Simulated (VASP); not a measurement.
# NiPt (P4/mmm) in VASP: a series of runs, part 2 of 2

VASP 6.6.1.

## Step 4: Single point, LDA, collinear spin, ferrimagnetic start

The input, INCAR:

```
ALGO     = Normal         # electronic algorithm
EDIFF    = 1E-6           # SCF threshold, eV
ENCUT    = 520            # plane-wave cutoff, eV
GGA      = CA             # functional
ISIF     = 2              # what is computed and relaxed
ISMEAR   = -1             # smearing method
ISPIN    = 2              # spin polarisation
LASPH    = T              # aspherical terms in the spheres
LCHARG   = F              # write CHGCAR
LMAXMIX  = 4              # l up to which the mixer works
LORBIT   = 11             # projections on sites
LREAL    = F              # projectors in reciprocal space
LWAVE    = F              # write WAVECAR
MAGMOM   = 1.5 -0.6       # initial moments
NBANDS   = 21             # bands
NELM     = 150            # most SCF steps
PREC     = Accurate       # precision mode
SIGMA    = 0.1            # smearing width, eV
```

The input, KPOINTS:

```
k-points
0
Gamma
  11 11 8
```

The input, POSCAR:

```
NiPt
1.0
    2.7099397941      0.0000000000      0.0000000000
    0.0000000000      2.7099397941      0.0000000000
    0.0000000000      0.0000000000      3.5783200000
Ni Pt
1 1
Direct
    0.5000000000      0.5000000000      0.5000000000
    0.0000000000      0.0000000000      0.0000000000
```

Potentials or basis: VASP PAW LDA potentials, release 64 (Ni, Pt).

On the command line:

```sh
$ cat potpaw_LDA.64/Ni/POTCAR potpaw_LDA.64/Pt/POTCAR > POTCAR
$ mpirun -np 1 vasp_std > vasp.out
```

OUTCAR:

```text
EDIFF = 1E-6
   ENCUT = 520
   GGA = CA
   ISIF = 2
   ISMEAR = -1
   ISPIN = 2
   LASPH = T
   LORBIT = 11
   LREAL = F
   NELM = 150
   PREC = Accurate

 ion  position               nearest neighbor table
   1  0.500  0.500  0.500-   2 2.62   2 2.62   2 2.62   2 2.62   2 2.62   2 2.62   2 2.62   2 2.62

   2  0.000  0.000  0.000-   1 2.62   1 2.62   1 2.62   1 2.62   1 2.62   1 2.62   1 2.62   1 2.62

  LATTYP: Found a simple tetragonal cell.
 ALAT       =     2.7099397941
 C/A-ratio  =     1.3204426193

  Lattice vectors:

 A1 = (   2.7099397941,   0.0000000000,   0.0000000000)
 A2 = (   0.0000000000,   2.7099397941,   0.0000000000)
 A3 = (   0.0000000000,   0.0000000000,   3.5783200000)

Analysis of symmetry for initial positions (statically):
=====================================================================
 Subroutine PRICEL returns:
 Original cell was already a primitive cell.

 Routine SETGRP: Setting up the symmetry group for a
 simple tetragonal supercell.

 Subroutine GETGRP returns: Found 16 space group operations
 (whereof 16 operations were pure point group operations)
 out of a pool of 16 trial point group operations.

The static configuration has the point symmetry D_4h.

Analysis of symmetry for dynamics (positions and initial velocities):
=====================================================================
 Subroutine PRICEL returns:
 Original cell was already a primitive cell.

 Routine SETGRP: Setting up the symmetry group for a
 simple tetragonal supercell.

 Subroutine GETGRP returns: Found 16 space group operations
 (whereof 16 operations were pure point group operations)
 out of a pool of 16 trial point group operations.

The dynamic configuration has the point symmetry D_4h.

Analysis of structural, dynamic, and magnetic symmetry:
=====================================================================
 Subroutine PRICEL returns:
 Original cell was already a primitive cell.

 Routine SETGRP: Setting up the symmetry group for a
 simple tetragonal supercell.

 Subroutine GETGRP returns: Found 16 space group operations
 (whereof 16 operations were pure point group operations)
 out of a pool of 16 trial point group operations.

The overall configuration has the point symmetry D_4h.

 Subroutine INISYM returns: Found 16 space group operations
 (whereof 16 operations are pure point group operations),
 and found     1 'primitive' translations

----------------------------------------------------------------------------------------

                                     Primitive cell

  volume of cell :      26.2784

  direct lattice vectors                    reciprocal lattice vectors
     2.709939794  0.000000000  0.000000000     0.369011888  0.000000000  0.000000000
     0.000000000  2.709939794  0.000000000     0.000000000  0.369011888  0.000000000
     0.000000000  0.000000000  3.578320000     0.000000000  0.000000000  0.279460753

  length of vectors
     2.709939794  2.709939794  3.578320000     0.369011888  0.369011888  0.279460753

  position of ions in fractional coordinates (direct lattice)
     0.500000000  0.500000000  0.500000000
     0.000000000  0.000000000  0.000000000

  ion indices of the primitive-cell ions
   primitive index   ion index
                 1           1
                 2           2

[... 60 lines left out ...]
   NGXF,Y,Z  is equivalent  to a cutoff of  24.54, 24.54, 26.02 a.u.
 SYSTEM =  unknown system
   PREC   = accura    normal or accurate (medium, high low for compatibility)
   ISTART =      0    job   : 0-new  1-cont  2-samecut
   ICHARG =      2    charge: 1-file 2-atom 10-const
   ISPIN  =      2    spin polarized calculation?
   LNONCOLLINEAR =      F non collinear calculations
   LSORBIT =      F    spin-orbit coupling
   LASPH  =      T    aspherical Exc in radial PAW
   ENCUT  =  520.0 eV  38.22 Ry    6.18 a.u.   5.04  5.04  6.65*2*pi/ulx,y,z
   NELM   =    150;   NELMIN=  2; NELMDL= -5     # of ELM steps
   EDIFF  = 0.1E-05   stopping-criterion for ELM
   LREAL  =      F    real-space projection
   EDIFFG = 0.1E-04   stopping-criterion for IOM
   NSW    =      0    number of steps for IOM
   IBRION =     -1    ionic relax: 0-MD 1-quasi-New 2-CG
   NFREE  =      0    steps in history (QN), initial steepest desc. (CG)
   ISIF   =      2    stress and relaxation
   ISYM   =      2    0-nonsym 1-usesym 2-fastsym
   POTIM  = 0.5000    time-step for ionic-motion
   TEBEG  =    0.0;   TEEND  =   0.0 temperature during run
   PSTRESS=    0.0 pullay stress
   NELECT =      20.0000    total number of electrons
   NUPDOWN=      -1.0000    fix difference up-down
   EMIN   =  10.00;   EMAX   =-10.00  energy-range for DOS
   EFERMI =   0.00;   METHOD = LEGACY
   ISMEAR =    -1;   SIGMA  =   0.10  broadening in eV -4-tet -1-fermi 0-gaus
   EFERMI_NEDOS =   21; number of points for ismear=-14 and -15
   IALGO  =     38    algorithm
   IMIX   =      4    mixing-type and parameters
     AMIX     =   0.40;   BMIX     =  1.00
     AMIX_MAG =   1.60;   BMIX_MAG =  1.00
  volume/ion in A,a.u.               =      13.14        88.67
  Fermi-wavevector in a.u.,A,eV,Ry     =   1.494693  2.824560 30.396875  2.234107
  Thomas-Fermi vector in A             =   2.606933
   LORBIT       =     11    0 simple, 1 ext, 2 COOP (PROOUT), +10 PAW based schemes
   GGA     = CA    functional components
   LHFCALC =     F    Hartree Fock is set to
   AEXX    =    0.0000 exact exchange contribution
   IVDW    =     0    specifies the selected vdW correction
   LEPSILON=     F    determine dielectric tensor
   LRPA    =     F    only Hartree local field effects (RPA)
 spin polarized calculation
  energy-cutoff  :      520.00
  volume of cell :       26.28
 maximum number of plane-waves:       724
   NGX = 11   NGY = 11   NGZ = 13

 number of electron      20.0000010 magnetization       0.3091513

 Free energy of the ion-electron system (eV)
  ---------------------------------------------------
  ext. energy  EPLUGINS =         0.00000000
  ---------------------------------------------------
  free energy    TOTEN  =       -14.25446815 eV

  energy without entropy =      -14.13160994  energy(sigma->0) =      -14.19303905

 E-fermi :  10.0253     XC(G=0): -13.5768

 val. band max:       10.0252540970   @ k =   0.2727   0.2727   0.1250
 cond. band min:      10.0310700030   @ k =   0.2727   0.0000   0.3750
 fundamental gap:      0.0058159060
 Fermi energy:        10.0252842854

 spin component 1

 k-point     1 :       0.0000    0.0000    0.0000
  band No.  band energies     occupation
      1       0.3982      1.00000
      2       4.0051      1.00000
      3       4.0869      1.00000
      4       7.1377      1.00000
      5       7.1377      1.00000
      6       8.0977      1.00000
[... 565 lines left out ...]
     20      34.3936      0.00000
     21      34.5132      0.00000

 [... further k-points ...]

 spin component 2

 k-point     1 :       0.0000    0.0000    0.0000
  band No.  band energies     occupation
      1       0.4160      1.00000
      2       4.0567      1.00000
      3       4.1380      1.00000
      4       7.2632      1.00000
      5       7.2632      1.00000
      6       8.2643      1.00000
[... 565 lines left out ...]
     20      34.4203      0.00000
     21      34.5459      0.00000

 [... further k-points ...]
[... 5 lines left out ...]
  --------------------------------------------------------------------------------------
  -------------------------------------------------------------------------------------
  Total       -2.0796423     -2.0796423     -1.9351287      0.0000000      0.0000000      0.0000000
  in kB     -126.7945999   -126.7945999   -117.9836906      0.0000000      0.0000000      0.0000000
  external PRESSURE =    -123.8576301 kB  Pullay stress =       0.0000000 kB

 VOLUME and BASIS-vectors are now :
 -----------------------------------------------------------------------------
  energy-cutoff  :      520.00
  volume of cell :       26.28
      direct lattice vectors                 reciprocal lattice vectors
     2.709939794  0.000000000  0.000000000     0.369011888  0.000000000  0.000000000
     0.000000000  2.709939794  0.000000000     0.000000000  0.369011888  0.000000000
     0.000000000  0.000000000  3.578320000     0.000000000  0.000000000  0.279460753

 POSITION                                       TOTAL-FORCE (eV/Angst)
 -----------------------------------------------------------------------------------
      1.35497      1.35497      1.78916         0.000000      0.000000      0.000000
      0.00000      0.00000      0.00000         0.000000      0.000000      0.000000
 -----------------------------------------------------------------------------------
    total drift:                               -0.000000      0.000000      0.000000

  FREE ENERGIE OF THE ION-ELECTRON SYSTEM (eV)
  ---------------------------------------------------
  free  energy   TOTEN  =       -14.2544681509 eV

  energy  without entropy=      -14.1316099425  energy(sigma->0) =      -14.19303905

 total charge

# of ion       s       p       d       tot
------------------------------------------
    1        0.439   0.462   8.342   9.244
    2        0.701   0.633   8.035   9.369
--------------------------------------------------
tot          1.140   1.096  16.377  18.612

 magnetization (x)

# of ion       s       p       d       tot
------------------------------------------
    1       -0.001  -0.002   0.221   0.219
    2       -0.001  -0.005   0.097   0.090
--------------------------------------------------
tot         -0.002  -0.007   0.318   0.309
```

Run time: 3.8 min. Hardware: 1 thread of Oxide Virtual Turin-like, shared host; peak memory 0.17 GiB.

What came out:

```
Free energy                                           : -14.2545 eV
Pressure                                              : -12.4 GPa
Net moment                                            : 0.31 μB per cell
Site moments                                          : Ni +0.22; Pt +0.09 μB
Valence electrons inside the program's atomic spheres : Ni 9.24; Pt 9.37
```

Levels at points of the mesh, in eV from the Fermi level:
Spin up:
| k point | band 8 | band 9 | band 10 | band 11 | band 12 | band 13 |
| --- | --- | --- | --- | --- | --- | --- |
| (0.00, 0.00, 0.00) | -0.84 | -0.01 | 0.19 | 0.19 | 3.07 | 10.95 |
| (0.00, 0.00, 0.50) | -1.44 | -1.44 | -1.42 | -0.88 | -0.61 | 15.92 |
Spin down:
```tsv
k point	band 6	band 7	band 8	band 9	band 10	band 11	band 12	band 13	band 14	band 15
(0.00, 0.00, 0.00)	-1.76	-1.28	-0.69	0.12	0.36	0.36	3.10	11.00	11.73	11.73
(0.00, 0.00, 0.50)	-1.95	-1.95	-1.26	-1.21	-1.21	-0.66	-0.55	15.97	16.50	16.75
```

Caveat: the cell stands under tension; spin-orbit coupling is left out, which moves the levels of the heavy elements.

## Step 5: Single point, r2SCAN, collinear spin, ferrimagnetic start

POSCAR is that of step 4.

The input, INCAR.step1:

```
PREC = Accurate ; ENCUT = 520
ISMEAR = -1 ; SIGMA = 0.1
LREAL = F ; LASPH = T
NELM = 150 ; ISPIN = 2
MAGMOM = 1.5 -0.6 ; LMAXMIX = 4
NBANDS = 21 ; GGA = PE
ALGO = Normal ; EDIFF = 1E-4
LWAVE = T ; LCHARG = F
```

The input, INCAR.step2:

```
PREC = Accurate ; ENCUT = 520
EDIFF = 1E-6 ; ISMEAR = -1
SIGMA = 0.1 ; LREAL = F
LASPH = T ; NELM = 150
ALGO = Normal ; ISIF = 2
LWAVE = F ; LCHARG = T
ISPIN = 2 ; MAGMOM = 1.5 -0.6
LORBIT = 11 ; LMAXMIX = 4
METAGGA = R2SCAN ; LMIXTAU = T
LELF = T ; LVHAR = T
NBANDS = 21 ; ISTART = 1
```

The input, KPOINTS:

```
Automatic mesh
0
Gamma
  11 11 8
```

Potentials or basis: VASP PAW PBE potentials, release 64 (Ni, Pt).

On the command line:

```sh
$ cat potpaw_PBE.64/Ni/POTCAR potpaw_PBE.64/Pt/POTCAR > POTCAR
$ cp INCAR.step1 INCAR
$ mpirun -np 1 vasp_std > vasp.out
$ cp INCAR.step2 INCAR
$ mpirun -np 1 vasp_std > vasp.out
```

Run time: 10 min. Hardware: 1 thread of Oxide Virtual Turin-like, shared host; peak memory 0.18 GiB.

The run converged. Its results:

* Free energy: -63.7528 eV
* Pressure: 0.2 GPa
* Net moment: 1.24 μB per cell
* Site moments: Ni +0.91; Pt +0.35 μB
* Valence electrons inside the program's atomic spheres: Ni 9.22; Pt 9.41

Stress tensor (GPa, compression positive):
```
0.09 0.00 0.00
0.00 0.09 0.00
0.00 0.00 0.31
```

Levels at points of the mesh, in eV from the Fermi level:
Spin up:
```
           k point  band 9  band 10  band 11  band 12  band 13  band 14
(0.00, 0.00, 0.00)   -0.51    -0.51    -0.47     3.18    11.27    12.25
(0.00, 0.00, 0.50)   -2.31    -2.08    -1.71    -0.88    16.28    17.06
```
Spin down:
```csv
k point,band 6,band 7,band 8,band 9,band 10,band 11,band 12,band 13,band 14,band 15
"(0.00, 0.00, 0.00)",-1.77,-1.20,-0.95,0.26,0.85,0.85,3.06,11.53,12.28,12.28
"(0.00, 0.00, 0.50)",-1.90,-1.90,-1.57,-0.64,-0.64,-0.57,-0.43,16.35,17.10,17.44
```

Caveat: the PAW data sets were made with another functional, which shifts forces and pressure a little; spin-orbit coupling is left out, which moves the levels of the heavy elements.

## Step 6: Summary

```tsv
level	potentials or basis	spin	cutoff (eV)	gap on the mesh (eV)	pressure (GPa)	moment (μB)
LDA	VASP PAW LDA potentials, release 64 (Ni, Pt)	collinear, ferrimagnetic start	600	none	-12.4	0.31
LDA	VASP PAW LDA potentials, release 64 (Ni, Pt)	collinear, ferromagnetic start	520	none	-12.4	0.31
LDA	VASP PAW LDA potentials, release 64 (Ni, Pt)	collinear, ferrimagnetic start	520	none	-12.4	0.31
r2SCAN	VASP PAW PBE potentials, release 64 (Ni, Pt)	collinear, ferrimagnetic start	520	none	0.2	1.24
```

Alike in all rows: task single point; cell as given; k mesh 11 × 11 × 8; smearing fermi-dirac 0.1 eV.

Caveats: spin-orbit coupling is left out, which moves the levels of the heavy elements; the cell stands under tension (at least some runs); the PAW data sets were made with another functional, which shifts forces and pressure a little (at least some runs).

Absolute energies hang on the potentials; compare differences alone.

The gap in the log of VASP goes by the Fermi energy; the results here count the filled bands.